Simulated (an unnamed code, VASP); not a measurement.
# Cross-check of Nb3Si between VASP and the unnamed code

One calculation is typed for both programs; each brings its own data sets and cutoff. How far apart do they land?

Program: the unnamed code. Level of theory: plane waves, with VASP 6.6.1 beside it; relaxation of cell and atoms at PBEsol. Results are calculated unless marked as measured.

### Step 1. The starting structure

It takes space group Pm-3m (No. 221, cubic). The conventional cell has a = 4.026 Å, b = 4.026 Å, c = 4.026 Å, α = 90.00°, β = 90.00°, γ = 90.00°. Nearest to Nb lie 8 Nb at 2.85 Å and 4 Si at 2.85 Å. Si has 12 Nb at 2.85 Å nearest. Farther neighbours are not listed.

### Step 2. The unnamed code: relaxation of cell and atoms, PBEsol

The unnamed code runs on its default PAW (the set named soft_2) files.

The relaxed volume is the usual yardstick between codes: its relative difference is about their pressure difference at one cell divided by the bulk modulus.

input.yaml reads:

```yaml
crystal:
  lattice:
    - [4.0263110012, 0.0, 0.0]
    - [0.0, 4.0263110012, 0.0]
    - [0.0, 0.0, 4.0263110012]
  atoms:
    - { symbol: Nb, position: [0.5, 0.5, 0.0] }
    - { symbol: Nb, position: [0.5, 0.0, 0.5] }
    - { symbol: Nb, position: [0.0, 0.5, 0.5] }
    - { symbol: Si, position: [0.0, 0.0, 0.0] }
hamiltonian:
  xc: pbesol
  pseudopotentials: { kind: paw }
kpoints:
  mp_grid: { grid: [12, 12, 12] }
scf:
  occupations: { method: methfessel_paxton, width: 0.15 }
relax:
  f_tol: 0.01
  max_steps: 60
  cell: { stress_tol: 0.05 }
output:
  forces: true
  stress: true
```

Launch:

```console
dft run input.yaml --threads 4 --pin off --max-ram 9216MiB --backend cpu --events-out ev --progress --plain --runs-dir out
```

Numbers of over 12 decimals in the logs are rounded to 6 here.

The log of the run:

```text
Engine: dft, aarch64-unknown-linux-gnu
Pseudopotentials: kind: paw
Pseudopotential: Nb, paw, valence charge 13, recommended cutoff 420 eV (normal), Nb.paw
Pseudopotential: Si, paw, valence charge 4, recommended cutoff 420 eV (normal), Si.paw
Functional definition: PBEsol
  exchange = pbesol_x
  correlation = pbesol_c
Crystal: 4 atoms, lattice volume = 65.271 Å³
Basis set: ecut = 420 eV, 1309 PW (Γ), exchange–correlation on 54×54×54 points (8 copies of the dense FFT grid, shifted against one another)
Bands: 26, of which v1, the nominal top of the filled ones, is band 22 counted from 1 (21 counted from 0)
Symmetry: 48 space group operations
Space group: Pm-3m (ITA 221), of the structure as read, at distance tolerance 4.0e-5 Å
k-points: 84 of 1728
Non-local potential: Nb, projectors of the file, l = 0: 3, l = 1: 2, l = 2: 2, l = 3: 1
Non-local potential: Si, projectors of the file, l = 0: 2, l = 1: 2, l = 2: 2
PAW form: soft (Blöchl's): semilocal exchange-correlation on the pseudo side does not see the compensation charge
PAW frozen core: Nb, regenerated for the run's functional, and the local potential with it (the file was generated under x = pbe(κ = 0.804, μ = 0.219515), c = pbe(β = 0.066725))
PAW frozen core: Si, regenerated for the run's functional, and the local potential with it (the file was generated under x = pbe(κ = 0.804, μ = 0.219515), c = pbe(β = 0.066725))
PAW one-centre angular grid: Nb, 590 points (default); XC on 64 Gauss nodes
PAW one-centre angular grid: Si, 110 points (default); XC on 64 Gauss nodes
Initial density: superposition of atomic densities (neutral atoms: chi_scale 0, normalization atom), corrected by the library's trained network
Initial wavefunctions: pseudopotential atomic-orbital guess
Functional: x = pbesol(κ = 0.804, μ = 0.123457), c = pbesol(β = 0.046)
SCF iter   1: F=—  HF=-14108.970243 eV  |F-HF|=—  |Δ(HF+E_count)|=         —  Δρ=5.27e-3  dr2=2.23e-2  ethr=1.77e-3  ⟨swp⟩=5.0  Hψ=9037  notcnv=0
preconditioner: auto → Kerker (q_TF=auto, 2.545 Å⁻¹)  [metal: Δε(μ)=0.034 eV  Ē_g=4.555 eV  σ=0.150 eV  W_gap=0.19  n_scr=18 (ndim 8)  ℏωp=20.0 eV  f_vac=0.000  D(μ)=3.62/eV (n_scr^D=32)]
SCF iter   2: F=—  HF=-14108.964756 eV  |F-HF|=—  |Δ(HF+E_count)|=   5.49e-3  S|Δr|=    0.00e0  Δρ=2.88e-3  dr2=7.91e-3  ethr=5.19e-5  ⟨swp⟩=1.0  Hψ=2859  notcnv=0
SCF iter   3: F=—  HF=-14108.962254 eV  |F-HF|=—  |Δ(HF+E_count)|=   2.50e-3  S|Δr|=    0.00e0  Δρ=4.37e-4  dr2=1.14e-4  ethr=1.84e-5  ⟨swp⟩=2.1  Hψ=2903  notcnv=0
SCF iter   4: F=—  HF=-14108.962210 eV  |F-HF|=—  |Δ(HF+E_count)|=   4.36e-5  S|Δr|=    0.00e0  Δρ=7.18e-5  dr2=5.26e-6  ethr=2.66e-7  ⟨swp⟩=2.8  Hψ=4122  notcnv=0
SCF iter   5: F=—  HF=-14108.962239 eV  |F-HF|=—  |Δ(HF+E_count)|=   2.89e-5  S|Δr|=    0.00e0  Δρ=1.46e-5  dr2=6.89e-8  ethr=2.33e-10  ⟨swp⟩=3.1  Hψ=8779  notcnv=0
SCF iter   6: F=-14108.962239 eV  HF=-14108.962239 eV  |F-HF|=5.73e-10  |Δ(HF+E_count)|=  9.26e-10  S|Δr|=    0.00e0  Δρ=1.88e-6  dr2=1.96e-9  ethr=1.60e-10  ⟨swp⟩=2.0  Hψ=6511  notcnv=0
SCF 1 converged in 6 iterations: F = -14108.962239 eV  dr2 = 1.96e-9
  greatest PAW one-centre occupation: 0.998 electrons in one spin orbital (limit 2), on the Nb atom at site 2 (counted from 0), in its partial waves of l = 0
relax step   1: F+E_penalty+E_count = -14108.96223892 eV  Δ(F+E_penalty+E_count) = +0.000e0 eV  max|allowed force component| = 1.524e-29 eV/Å  Δτ_max = 0.0000 Å  P = +0.190 GPa  Ω = 65.271 Å³  (6 SCF iters, dr2 threshold 1.00e-7 eV, accepted)
[...]
relax step   2: F+E_penalty+E_count = -14108.96209984 eV  Δ(F+E_penalty+E_count) = +1.391e-4 eV  max|allowed force component| = 5.949e-30 eV/Å  Δτ_max = 0.0000 Å  P = -0.366 GPa  Ω = 65.463 Å³  energy of the carried Pulay correction = -3.293e-5 eV  (3 SCF iters, dr2 threshold 8.99e-8 eV, rejected (line search))
[...]
relax step   3: F+E_penalty+E_count = -14108.96226613 eV  Δ(F+E_penalty+E_count) = -2.720e-5 eV  max|allowed force component| = 1.545e-30 eV/Å  Δτ_max = 0.0000 Å  P = -0.000 GPa  Ω = 65.336 Å³  energy of the carried Pulay correction = -1.122e-5 eV  (5 SCF iters, accepted)
[...]
relax step   4: F+E_penalty+E_count = -14108.96227570 eV  Δ(F+E_penalty+E_count) = -9.577e-6 eV  max|allowed force component| = 1.381e-29 eV/Å  Δτ_max = 0.0000 Å  P = -0.000 GPa  Ω = 65.336 Å³  stress off target by 3.05e-4 GPa  SCF on the basis re-selected at this cell (its energy is not comparable with the rows above)  (4 SCF iters)
basis re-selected at this cell: Δ(F+E_penalty+E_count) = -9.577e-6 eV, ΔP = +0.000 GPa vs the last step (what re-selecting the basis moved, of the pressure what is left beyond the Pulay correction that the steps carried, after the strain that the cell walked since its last selection, with what the two solves' SCF thresholds leave and, on support functions, any second-order correction that the steps lacked; it is no m [...]
SCF converged after 4 iterations
Stability not checked: this state was not tested for a lower state beside it, because cold or Methfessel-Paxton smearing, or corrected tetrahedra, fill the levels in a way that the test cannot read (fill_not_monotonic; see scf.lower_state_search)
Free energy (F): -14108.962276 eV
Harris-Foulkes:  -14108.962276 eV  (|F-HF|=3.64e-12)
Internal energy: -14108.965600 eV  (E = F + TS)
E sigma→0 (E₀):  -14108.963107 eV
Entropy (-TS):   0.003324 eV (0.831 meV/atom)
Fermi energy:    17.162849 eV
--- Per-component energies (eV) ---
  E_band       = -188.719138
  E_kinetic    = 1232.159434
  E_local      = -2336.667508  (includes V_loc(G=0)·N_el)
  E_nonlocal   = 390.663097
  E_hartree    = 771.547050
  E_xc         = -581.024360
  E_vxc        = -688.264428  (∫ρ·V_xc dr)
  E_paw        = -9552.828171  (= ΣΔE_a)
  E_vpaw       = -329.703876  (= ΣTr[D̂ρ^β])
  E_aug_tail   = 0.000014  (compensation charges beyond the density's cutoff)
  E_ewald      = -4033.412843
  E_core_change = 0.597687  (= ΣΔE_core)
  E_smearing   = 0.003324  (= −TS)
  E_closure    = 0.000000  (closes the sum)
  Σ components = -14108.962276   (vs F -14108.962276, Δ=0.00e0)
--- Forces (eV/Å), atoms counted from 1 ---
  atom   1  Nb     0.00000000    -0.00000000     0.00000000
  atom   2  Nb    -0.00000000     0.00000000    -0.00000000
  atom   3  Nb     0.00000000     0.00000000    -0.00000000
  atom   4  Si    -0.00000000    -0.00000000    -0.00000000
  max |Σ_I F_I| component: 2.05e-29 eV/Å
--- Stress (GPa, compression-positive) ---
       -0.000305       0.000000      -0.000000
        0.000000      -0.000305      -0.000000
       -0.000000      -0.000000      -0.000305
  P = ⅓ Tr σ = -0.0003 GPa (-0.003 kbar)
--- Relaxed structure (3 steps of the walk, 2 accepted, 1 SCFs on fresh bases) ---
  F+E_penalty+E_count = -14108.96227570 eV   max|allowed force component| = 1.381e-29 eV/Å   (the final SCF, on the basis selected at the relaxed cell)
  cell:  # Å, volume = 65.3364 Å³
    - [4.027650, 0, 0]
    - [0, 4.027650, 0.0]
    - [0, 0.0, 4.027650]
  atoms:
    - { symbol: Nb, position: [0.5, 0.5, 0] }
    - { symbol: Nb, position: [0.5, 0, 0.5] }
    - { symbol: Nb, position: [0, 0.5, 0.5] }
    - { symbol: Si, position: [0, 0, 0] }
```

It took 6.4 s on 4 threads of Arm Neoverse V1, shared host; peak memory 0.42 GiB; 24 s of CPU time.

### Step 3. VASP: relaxation of cell and atoms, PBEsol

The same cell, functional, mesh and smearing now go to VASP, with its own data sets and cutoff.

Lines of VASP's logs that name or quote its potential files are left out.

INCAR reads:

```
SYSTEM = Nb3Si
PREC = Accurate
ENCUT = 520
EDIFF = 1E-07
NELM = 100
ISMEAR = 1
SIGMA = 0.15
LREAL = .FALSE.
ALGO = Normal
GGA = PS
NBANDS = 27
LASPH = .TRUE.
LORBIT = 11
LWAVE = .FALSE.
LCHARG = .FALSE.
KPAR = 4
IBRION = 2
NSW = 50
ISIF = 3
EDIFFG = -0.005
```

POSCAR reads:

```
Nb3Si
1.0
    4.0263110012      0.0000000000      0.0000000000
    0.0000000000      4.0263110012      0.0000000000
    0.0000000000      0.0000000000      4.0263110012
Nb Si
3 1
Direct
    0.5000000000      0.5000000000      0.0000000000
    0.5000000000      0.0000000000      0.5000000000
    0.0000000000      0.5000000000      0.5000000000
    0.0000000000      0.0000000000      0.0000000000
```

KPOINTS reads:

```
Automatic mesh
0
Gamma
12 12 12
0 0 0
```

PAW data sets: Nb_sv and Si (PBE family, release 64).

Launch:

```console
mpirun -np 4 vasp_std
```

The log of the run:

```text
[banner, memory and clock lines left out]
running    4 mpi-ranks, on    1 nodes
 distrk:  each k-point on    1 cores,    4 groups
 distr:  one band on    1 cores,    1 groups

 POSCAR found type information on POSCAR NbSi
 POSCAR found :  2 types and       4 ions
|                                                                             |
|               ----> ADVICE to this user running VASP <----                  |
|                                                                             |
|     You enforced a specific xc type in the INCAR file but a different       |
|     [... a line on the potential file left out ...]
|     I HOPE YOU KNOW WHAT YOU ARE DOING!                                     |
|                                                                             |

 LDA part: xc-table for (Slater+PW92), standard interpolation
 POSCAR, INCAR and KPOINTS ok, starting setup
 FFT: planning ... GRIDC
 FFT: planning ... GRID_SOFT
 FFT: planning ... GRID
 WAVECAR not read
 entering main loop
       N       E                     dE             d eps       ncg     rms          rms(c)
DAV:   1     0.519206011733E+03    0.51921E+03   -0.23494E+04  4544   0.161E+03
DAV:   2     0.390288864905E+01   -0.51530E+03   -0.50640E+03  5323   0.659E+02
DAV:   3    -0.387276299431E+02   -0.42631E+02   -0.41667E+02  8888   0.132E+02
DAV:   4    -0.412945943926E+02   -0.25670E+01   -0.25330E+01  7088   0.275E+01
DAV:   5    -0.414281367860E+02   -0.13354E+00   -0.13210E+00  8000   0.690E+00    0.141E+01
DAV:   6    -0.398320221050E+02    0.15961E+01   -0.49079E+00  6797   0.160E+01    0.497E+00
DAV:   7    -0.397141815837E+02    0.11784E+00   -0.82586E-01  8768   0.651E+00    0.209E+00
DAV:   8    -0.397162603102E+02   -0.20787E-02   -0.59268E-02  6960   0.166E+00    0.863E-01
DAV:   9    -0.397187739201E+02   -0.25136E-02   -0.13444E-02  7848   0.109E+00    0.286E-01
DAV:  10    -0.397190436116E+02   -0.26969E-03   -0.22566E-03  7146   0.356E-01    0.763E-02
DAV:  11    -0.397190359256E+02    0.76860E-05   -0.21774E-04  7000   0.130E-01    0.132E-02
DAV:  12    -0.397190316812E+02    0.42444E-05   -0.25362E-05  7684   0.323E-02    0.453E-03
DAV:  13    -0.397190314653E+02    0.21587E-06   -0.15643E-06  7192   0.118E-02    0.873E-04
DAV:  14    -0.397190313693E+02    0.96029E-07   -0.21024E-07  5632   0.243E-03
   1 F= -.39719031E+02 E0= -.39720146E+02  d E =-.397190E+02
 curvature:   0.00 expect dE= 0.000E+00 dE for cont linesearch  0.000E+00
 trial: gam= 0.00000 g(F)=  0.000E+00 g(S)=  0.360E-05 ort = 0.000E+00 (trialstep = 0.100E+01)
 search vector abs. value=  0.360E-05
 reached required accuracy - stopping structural energy minimisation
```

Hardware: 4 MPI ranks of Intel Xeon Platinum 8488C (Sapphire Rapids), shared host.

From OUTCAR (step 3):

```text
ion  position               nearest neighbor table
   1  0.500  0.500  0.000-   2 2.85   3 2.85   4 2.85   2 2.85   3 2.85   2 2.85   4 2.85   2 2.85
                             3 2.85   4 2.85   3 2.85   4 2.85
   2  0.500  0.000  0.500-   1 2.85   3 2.85   4 2.85   1 2.85   4 2.85   1 2.85   3 2.85   1 2.85
                             3 2.85   4 2.85   4 2.85   3 2.85
   3  0.000  0.500  0.500-   1 2.85   2 2.85   4 2.85   1 2.85   4 2.85   2 2.85   4 2.85   4 2.85
                             1 2.85   2 2.85   1 2.85   2 2.85
   4  0.000  0.000  0.000-   1 2.85   2 2.85   3 2.85   2 2.85   3 2.85   1 2.85   3 2.85   3 2.85
                             1 2.85   2 2.85   2 2.85   1 2.85

  LATTYP: Found a simple cubic cell.
 ALAT       =     4.0263110012

 Subroutine GETGRP returns: Found 48 space group operations
 (whereof 48 operations were pure point group operations)

The static configuration has the point symmetry O_h .

 Found     84 irreducible k-points:

   k-points           NKPTS =     84   k-points in BZ     NKDIM =     84   number of bands    NBANDS=     27

   dimension x,y,z NGX =    30 NGY =   30 NGZ =   30
   dimension x,y,z NGXF=    60 NGYF=   60 NGZF=   60

   ENCUT  =  520.0 eV  38.22 Ry    6.18 a.u.   7.49  7.49  7.49*2*pi/ulx,y,z

   NELECT =      43.0000    total number of electrons

 k-points in reciprocal lattice and weights: Automatic mesh
   0.00000000  0.00000000  0.00000000       0.001
   0.08333333  0.00000000  0.00000000       0.003
   0.16666667  0.00000000  0.00000000       0.003
   0.25000000  0.00000000  0.00000000       0.003
   0.33333333  0.00000000  0.00000000       0.003
   0.41666667  0.00000000  0.00000000       0.003
   0.50000000  0.00000000  0.00000000       0.002
   0.08333333  0.08333333  0.00000000       0.007
   0.16666667  0.08333333  0.00000000       0.014
[...]
0.50000000  0.50000000  0.41666667       0.003
   0.50000000  0.50000000  0.50000000       0.001

 average (electrostatic) potential at core
       1 -76.2288       2 -76.2288       3 -76.2288       4 -77.0150

 E-fermi :  11.6076

 k-point     1 :       0.0000    0.0000    0.0000
  band No.  band energies     occupation
    ...
     18       8.6610      2.00000
     19       8.6610      2.00000
     20      11.4082      2.06803
     21      11.4082      2.06803
     22      11.4082      2.06803
     23      13.2276     -0.00000
     24      13.2276     -0.00000
     25      13.2276     -0.00000
     26      15.6938      0.00000
     27      15.6980      0.00000

 k-point     2 :       0.0833    0.0000    0.0000
  band No.  band energies     occupation
    ...
     18       8.6750      2.00000
     19       8.6976      2.00000
     20      11.3006      2.01371
     21      11.3006      2.01371
     22      11.3323      2.02623
     23      13.1345     -0.00000
     24      13.4627     -0.00000
     25      13.4627     -0.00000
     26      15.5546      0.00000
     27      15.7026      0.00000

 k-point     3 :       0.1667    0.0000    0.0000
  band No.  band energies     occupation
    ...
     18       8.7018      2.00000
     19       8.8036      2.00000
     20      11.1364      2.00008
     21      11.1364      2.00008
     22      11.2318      2.00226
     23      12.8792     -0.00000
     24      13.9842     -0.00000
     25      13.9842     -0.00000
     26      15.1399      0.00000
     27      15.7118      0.00000

  Total       -0.0099814     -0.0099814     -0.0099814     -0.0000000     -0.0000000     -0.0000000
  in kB       -0.2450076     -0.2450076     -0.2450076     -0.0000000     -0.0000000     -0.0000000
  external PRESSURE =      -0.2450076 kB  Pullay stress =       0.0000000 kB

  energy-cutoff  :      520.00
  volume of cell :       65.27
      direct lattice vectors                 reciprocal lattice vectors
     4.026311001  0.000000000  0.000000000     0.248366308  0.000000000  0.000000000
     0.000000000  4.026311001  0.000000000     0.000000000  0.248366308  0.000000000
     0.000000000  0.000000000  4.026311001     0.000000000  0.000000000  0.248366308

 POSITION                                       TOTAL-FORCE (eV/Angst)
 -----------------------------------------------------------------------------------
      2.01316      2.01316      0.00000         0.000000      0.000000      0.000000
      2.01316      0.00000      2.01316         0.000000      0.000000      0.000000
      0.00000      2.01316      2.01316         0.000000      0.000000      0.000000
      0.00000      0.00000      0.00000         0.000000      0.000000      0.000000
 -----------------------------------------------------------------------------------
    total drift:                                0.000000      0.000000     -0.000000

  FREE ENERGIE OF THE ION-ELECTRON SYSTEM (eV)
  ---------------------------------------------------
  free  energy   TOTEN  =       -39.7190313693 eV

  energy  without entropy=      -39.7223741051  energy(sigma->0) =      -39.72014561

 reached required accuracy - stopping structural energy minimisation

 total charge
# of ion       s       p       d       tot
------------------------------------------
    1        2.205   6.007   2.569  10.781
    2        2.205   6.007   2.569  10.781
    3        2.205   6.007   2.569  10.781
    4        0.714   0.928   0.000   1.642
--------------------------------------------------
tot          7.328  18.950   7.706  33.983

[... 3 further parts left out ...]
```

### Step 4. Differences

Known differences besides the PAW data sets themselves: both relaxations stop at a tolerance, which leaves soft axes loose, and VASP keeps its plane-wave basis; the cutoff is 420 eV in the unnamed code and 520 eV in VASP; the unnamed code makes its cores anew for this functional, VASP keeps those of its PBE data sets; the unnamed code adds a Pulay correction to the stress that steers its cell, VASP none. Total energies have different zeros and are not compared.

Both answers:

| quantity | unnamed code | VASP | difference |
| --- | --- | --- | --- |
| volume (Å³) | 65.34 | 65.27 | +0.10 % |
| edge a after relaxation, in the typed setting (Å) | 4.028 | 4.026 | +0.03 % |

The walks stopped with 0.00 GPa left in the unnamed code and -0.02 GPa in VASP; each walk ends within a tolerance, so the volume difference is uncertain by about these residues over the bulk modulus, most in soft cells.

### Step 5. What came out

```json
{"difference in volume (relaxation of cell and atoms, PBEsol)": "0.100 %"}
```

In words: The difference in volume is 0.100 % (relaxation of cell and atoms, PBEsol), within the 1.2 % picked in this series as the mark of a large difference, as far as the stopping tolerances let one tell. How closely two codes agree says nothing of how well the functional describes the real material.

[Lines on the potential files, build, host, timing and source positions are cut from VASP's logs without a mark.]

[Logs are printed without paths, hosts, clocks, repeated set-up lines and the standing remarks that a program may print on its own settings, such as how far it seeks lower states.]

[Hosts, paths, dates, database ids (printed as entryN), source tags and the programs' standing remarks are cut or masked in the printed files.]
